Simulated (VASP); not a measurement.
# NaSe (Fm-3m) in VASP: settings compared

The runs below take NaSe through single point, with BLYP+D3(BJ), LDA.

Program: VASP 6.6.1. These are calculated values, not measurements. Logs are shortened: lines on timing, memory, paths and dates and some standing lists are left out, and cuts for length are marked.

## 1. The cell of the first run

Symmetry: Fm-3m, No. 225, cubic system. The conventional cell has a = 5.719 Å, b = 5.719 Å, c = 5.719 Å, α = 90.00°, β = 90.00°, γ = 90.00°. Within 3.8 Å of Na (site symmetry m-3m) lie 6 Se at 2.86 Å. Within 3.8 Å of Se (site symmetry m-3m) lie 6 Na at 2.86 Å.

## 2. Single point, BLYP+D3(BJ)

Contents of INCAR:

```
SYSTEM = NaSe
AGGAC = 1.0 ; AGGAX = 1.0
ALDAC = 0.0 ; ALDAX = 1.0
ALGO = Normal ; EDIFF = 1E-6
ENCUT = 500 ; GGA = B5
GGA_COMPAT = .False. ; ISIF = 2
ISMEAR = 1 ; IVDW = 12
LASPH = .True. ; LCHARG = .False.
LREAL = .False. ; LWAVE = .False.
NBANDS = 14 ; NELM = 120
PREC = Accurate ; SIGMA = 0.1
VDW_A1 = 0.4298 ; VDW_A2 = 4.2359
VDW_S6 = 1.0 ; VDW_S8 = 2.6996
```

Contents of KPOINTS:

```
k-points
0
Gamma
  10 10 10
  0 0 0
```

Contents of POSCAR:

```
NaSe
1.0
    0.0000000000      2.8596234056      2.8596234056
    2.8596234056      0.0000000000      2.8596234056
    2.8596234056      2.8596234056      0.0000000000
Na Se
1 1
Direct
    0.0000000000      0.0000000000      0.0000000000
    0.5000000000      0.5000000000      0.5000000000
```

Potentials or basis: VASP PAW PBE potentials, release 64 (Na_pv, Se).

The run is started by

```sh
$ cat potpaw_PBE.64/Na_pv/POTCAR potpaw_PBE.64/Se/POTCAR > POTCAR
$ mpirun -np 1 vasp_std > vasp.out
```

OUTCAR:

```text
SYSTEM = NaSe
   EDIFF = 1E-6
   ENCUT = 500
   GGA = B5
   ISIF = 2
   ISMEAR = 1
   IVDW = 12
   LASPH = .True.
   LREAL = .False.
   NELM = 120
   PREC = Accurate
 IVDW          = 12

 ion  position               nearest neighbor table
   1  0.000  0.000  0.000-
   2  0.500  0.500  0.500-

  LATTYP: Found a face centered cubic cell.
 ALAT       =     5.7192468112

  Lattice vectors:

 A1 = (   0.0000000000,   2.8596234056,   2.8596234056)
 A2 = (   2.8596234056,   0.0000000000,   2.8596234056)
 A3 = (   2.8596234056,   2.8596234056,   0.0000000000)

Analysis of symmetry for initial positions (statically):
=====================================================================
 Subroutine PRICEL returns:
 Original cell was already a primitive cell.

 Routine SETGRP: Setting up the symmetry group for a
 face centered cubic supercell.

 Subroutine GETGRP returns: Found 48 space group operations
 (whereof 48 operations were pure point group operations)
 out of a pool of 48 trial point group operations.

The static configuration has the point symmetry O_h .

Analysis of symmetry for dynamics (positions and initial velocities):
=====================================================================
 Subroutine PRICEL returns:
 Original cell was already a primitive cell.

 Routine SETGRP: Setting up the symmetry group for a
 face centered cubic supercell.

 Subroutine GETGRP returns: Found 48 space group operations
 (whereof 48 operations were pure point group operations)
 out of a pool of 48 trial point group operations.

The dynamic configuration has the point symmetry O_h .

 Subroutine INISYM returns: Found 48 space group operations
 (whereof 48 operations are pure point group operations),
 and found     1 'primitive' translations

----------------------------------------------------------------------------------------

                                     Primitive cell

  volume of cell :      46.7688

  direct lattice vectors                    reciprocal lattice vectors
     0.000000000  2.859623406  2.859623406    -0.174848198  0.174848198  0.174848198
     2.859623406  0.000000000  2.859623406     0.174848198 -0.174848198  0.174848198
     2.859623406  2.859623406  0.000000000     0.174848198  0.174848198 -0.174848198

  length of vectors
     4.044118203  4.044118203  4.044118203     0.302845963  0.302845963  0.302845963

  position of ions in fractional coordinates (direct lattice)
     0.000000000  0.000000000  0.000000000
     0.500000000  0.500000000  0.500000000

  ion indices of the primitive-cell ions
   primitive index   ion index
                 1           1
                 2           2

----------------------------------------------------------------------------------------

 KPOINTS: k-points

Automatic generation of k-mesh.
 Grid dimensions read from file:
 generate k-points for:   10   10   10

 Generating k-lattice:

  Cartesian coordinates                     Fractional coordinates (reciprocal lattice)
    -0.017484820  0.017484820  0.017484820     0.100000000  0.000000000  0.000000000
     0.017484820 -0.017484820  0.017484820     0.000000000  0.100000000  0.000000000
     0.017484820  0.017484820 -0.017484820     0.000000000  0.000000000  0.100000000

  Length of vectors
     0.030284596  0.030284596  0.030284596

  Shift w.r.t. Gamma in fractional coordinates (k-lattice)
     0.000000000  0.000000000  0.000000000

 Subroutine IBZKPT returns following result:
 ===========================================

 Found     47 irreducible k-points:

 Following reciprocal coordinates:
            Coordinates               Weight
  0.000000  0.000000  0.000000      1.000000
  0.100000  0.000000  0.000000      8.000000
  0.200000  0.000000  0.000000      8.000000
  0.300000  0.000000  0.000000      8.000000
  0.400000  0.000000  0.000000      8.000000
  0.500000  0.000000  0.000000      4.000000
[... 16 lines left out ...]
  0.300000  0.300000  0.000000      6.000000
  0.400000  0.300000  0.000000     24.000000
 [... further k-points ...]
   k-points           NKPTS =     47   k-points in BZ     NKDIM =     47   number of bands    NBANDS=     14
   number of dos      NEDOS =    301   number of ions     NIONS =      2
   total plane-waves  NPLWV =  27000
   dimension x,y,z NGX =    30 NGY =   30 NGZ =   30
   dimension x,y,z NGXF=    60 NGYF=   60 NGZF=   60
   ions per type =               1   1
   NGX,Y,Z   is equivalent  to a cutoff of  12.33, 12.33, 12.33 a.u.
   NGXF,Y,Z  is equivalent  to a cutoff of  24.66, 24.66, 24.66 a.u.
 SYSTEM =  NaSe
   PREC   = accura    normal or accurate (medium, high low for compatibility)
   ISTART =      0    job   : 0-new  1-cont  2-samecut
   ICHARG =      2    charge: 1-file 2-atom 10-const
   ISPIN  =      1    spin polarized calculation?
   LNONCOLLINEAR =      F non collinear calculations
   LSORBIT =      F    spin-orbit coupling
   LASPH  =      T    aspherical Exc in radial PAW
   ENCUT  =  500.0 eV  36.75 Ry    6.06 a.u.   7.37  7.37  7.37*2*pi/ulx,y,z
   NELM   =    120;   NELMIN=  2; NELMDL= -5     # of ELM steps
   EDIFF  = 0.1E-05   stopping-criterion for ELM
   LREAL  =      F    real-space projection
   EDIFFG = 0.1E-04   stopping-criterion for IOM
   NSW    =      0    number of steps for IOM
   IBRION =     -1    ionic relax: 0-MD 1-quasi-New 2-CG
   NFREE  =      0    steps in history (QN), initial steepest desc. (CG)
   ISIF   =      2    stress and relaxation
   ISYM   =      2    0-nonsym 1-usesym 2-fastsym
   POTIM  = 0.5000    time-step for ionic-motion
   TEBEG  =    0.0;   TEEND  =   0.0 temperature during run
   PSTRESS=    0.0 pullay stress
   NELECT =      13.0000    total number of electrons
   NUPDOWN=      -1.0000    fix difference up-down
   EMIN   =  10.00;   EMAX   =-10.00  energy-range for DOS
   EFERMI =   0.00;   METHOD = LEGACY
   ISMEAR =     1;   SIGMA  =   0.10  broadening in eV -4-tet -1-fermi 0-gaus
   EFERMI_NEDOS =   21; number of points for ismear=-14 and -15
   IALGO  =     38    algorithm
   IMIX   =      4    mixing-type and parameters
     AMIX     =   0.40;   BMIX     =  1.00
     AMIX_MAG =   1.60;   BMIX_MAG =  1.00
  volume/ion in A,a.u.               =      23.38       157.81
  Fermi-wavevector in a.u.,A,eV,Ry     =   1.068408  2.018998 15.530990  1.141496
  Thomas-Fermi vector in A             =   2.204055
   LORBIT       =      0    0 simple, 1 ext, 2 COOP (PROOUT), +10 PAW based schemes
   GGA     = B5    functional components
   LHFCALC =     F    Hartree Fock is set to
   AEXX    =    0.0000 exact exchange contribution
   IVDW    =    12    specifies the selected vdW correction
   LEPSILON=     F    determine dielectric tensor
   LRPA    =     F    only Hartree local field effects (RPA)
 non-spin polarized calculation
 Methfessel and Paxton  Order N= 1 SIGMA  =   0.10
  energy-cutoff  :      500.00
  volume of cell :       46.77
 maximum number of plane-waves:      1243
 NGX is ok and might be reduce to    30
   NGX = 15   NGY = 15   NGZ = 15

 number of electron      12.9999995 magnetization

 Free energy of the ion-electron system (eV)
  ---------------------------------------------------
  ext. energy  EPLUGINS =         0.00000000
  ---------------------------------------------------
  free energy    TOTEN  =        -4.94891601 eV

  energy without entropy =       -4.94905374  energy(sigma->0) =       -4.94896192

 E-fermi :   1.2015     XC(G=0):  -8.1917

 val. band max:        1.1768865951   @ k =   0.4000   0.1000   0.0000
 cond. band min:       1.2251600504   @ k =   0.5000   0.1000   0.0000
 fundamental gap:      0.0482734553
 Fermi energy:         1.2014895665

 k-point     1 :       0.0000    0.0000    0.0000
  band No.  band energies     occupation
      1     -21.1784      2.00000
      2     -21.1784      2.00000
      3     -21.1784      2.00000
      4     -10.5289      2.00000
      5       1.7631     -0.00000
      6       1.7631     -0.00000
      7       1.7631     -0.00000
      8       5.8992      0.00000
      9      10.2735      0.00000
     10      10.2735      0.00000
     11      10.2735      0.00000
     12      12.6931      0.00000
     13      12.6931      0.00000
     14      13.6638      0.00000

 k-point     2 :       0.1000    0.0000    0.0000
  band No.  band energies     occupation
      1     -21.1809      2.00000
      2     -21.1785      2.00000
      3     -21.1785      2.00000
      4     -10.4750      2.00000
      5       1.2964     -0.03809
      6       1.7130     -0.00000
      7       1.7130     -0.00000
      8       6.3620      0.00000
      9       9.9852      0.00000
     10      10.4338      0.00000
     11      10.4338      0.00000
     12      12.4235      0.00000
     13      12.4235      0.00000
     14      14.3750      0.00000

 k-point     3 :       0.2000    0.0000    0.0000
  band No.  band energies     occupation
      1     -21.1875      2.00000
      2     -21.1790      2.00000
      3     -21.1790      2.00000
      4     -10.3282      2.00000
      5       0.3546      2.00000
      6       1.5877     -0.00000
      7       1.5877     -0.00000
      8       7.0883      0.00000
      9       9.8902      0.00000
     10      10.6491      0.00000
     11      10.6491      0.00000
     12      12.2909      0.00000
     13      12.2909      0.00000
     14      14.6598      0.00000
[... 324 lines left out ...]
 k-point    23 :       0.3000    0.3000    0.0000
  band No.  band energies     occupation
      1     -21.1921      2.00000
      2     -21.1834      2.00000
      3     -21.1834      2.00000
      4     -10.0358      2.00000
      5      -0.3982      2.00000
      6       0.9966      2.01360
      7       0.9966      2.01360
      8       7.7852      0.00000
      9       7.8751      0.00000
     10      10.9026      0.00000
     11      12.8754      0.00000
     12      12.8754      0.00000
     13      13.9560      0.00000
     14      18.2741      0.00000

 k-point    24 :       0.4000    0.3000    0.0000
  band No.  band energies     occupation
      1     -21.1950      2.00000
      2     -21.1848      2.00000
      3     -21.1842      2.00000
      4      -9.9166      2.00000
      5      -0.6992      2.00000
      6       0.7330      2.00000
      7       0.8858      2.00008
      8       7.5606      0.00000
      9       7.9334      0.00000
     10      11.1819      0.00000
     11      12.8517      0.00000
     12      13.9452      0.00000
     13      15.0928      0.00000
     14      18.2854      0.00000

 [... further k-points ...]

------------------------ aborting loop because EDIFF is reached ----------------------------------------

 Edisp (eV)   -1.35279

 E8    (eV) :    -1.0057

  FORCE on cell =-STRESS in cart. coord.  units (eV):
  Direction    XX          YY          ZZ          XY          YZ          ZX
  --------------------------------------------------------------------------------------
  -------------------------------------------------------------------------------------
  Total       0.01827     0.01827     0.01827    -0.00000    -0.00000     0.00000
  in kB       0.62594     0.62594     0.62594    -0.00000    -0.00000     0.00000
  external pressure =        0.63 kB  Pullay stress =        0.00 kB

 VOLUME and BASIS-vectors are now :
 -----------------------------------------------------------------------------
  energy-cutoff  :      500.00
  volume of cell :       46.77
      direct lattice vectors                 reciprocal lattice vectors
     0.000000000  2.859623406  2.859623406    -0.174848198  0.174848198  0.174848198
     2.859623406  0.000000000  2.859623406     0.174848198 -0.174848198  0.174848198
     2.859623406  2.859623406  0.000000000     0.174848198  0.174848198 -0.174848198

 POSITION                                       TOTAL-FORCE (eV/Angst)
 -----------------------------------------------------------------------------------
      0.00000      0.00000      0.00000        -0.000000      0.000000     -0.000000
      2.85962      2.85962      2.85962         0.000000     -0.000000      0.000000
 -----------------------------------------------------------------------------------
    total drift:                               -0.000000      0.000000      0.000000

  FREE ENERGIE OF THE ION-ELECTRON SYSTEM (eV)
  ---------------------------------------------------
  free  energy   TOTEN  =        -6.3017031951 eV

  energy  without entropy=       -6.3018409287  energy(sigma->0) =       -6.30174911
```

Run time: 33 s. Hardware: 1 thread of Intel Xeon 8259CL, shared host; peak memory 0.19 GiB.

What came out:

| Quantity | Value |
| --- | --- |
| Free energy | -6.3017 eV |
| Pressure | 0.1 GPa |
| Band gap on the k mesh | zero (an odd number of electrons rules out a gap without spin polarisation) |
| Dispersion energy per atom | -0.676 eV |

Levels at points of the mesh, in eV from the Fermi level:
```csv
k point,band 5,band 6,band 7,band 8,band 9,band 10
"(0.00, 0.00, 0.00)",0.56,0.56,0.56,4.70,9.07,9.07
"(0.50, 0.00, 0.00)",-2.63,0.09,0.09,5.88,8.91,8.91
"(0.50, 0.50, 0.00)",-2.24,-0.53,-0.53,5.62,6.00,12.11
```

Caveat: the PAW data sets were made with another functional, which shifts forces and pressure a little; an odd number of electrons without spin polarisation forces a metal; a magnetic or distorted state may lie lower.

(Continued in part 2 of 2.)

The gap in the log of VASP goes by the Fermi energy; the results here count the filled bands.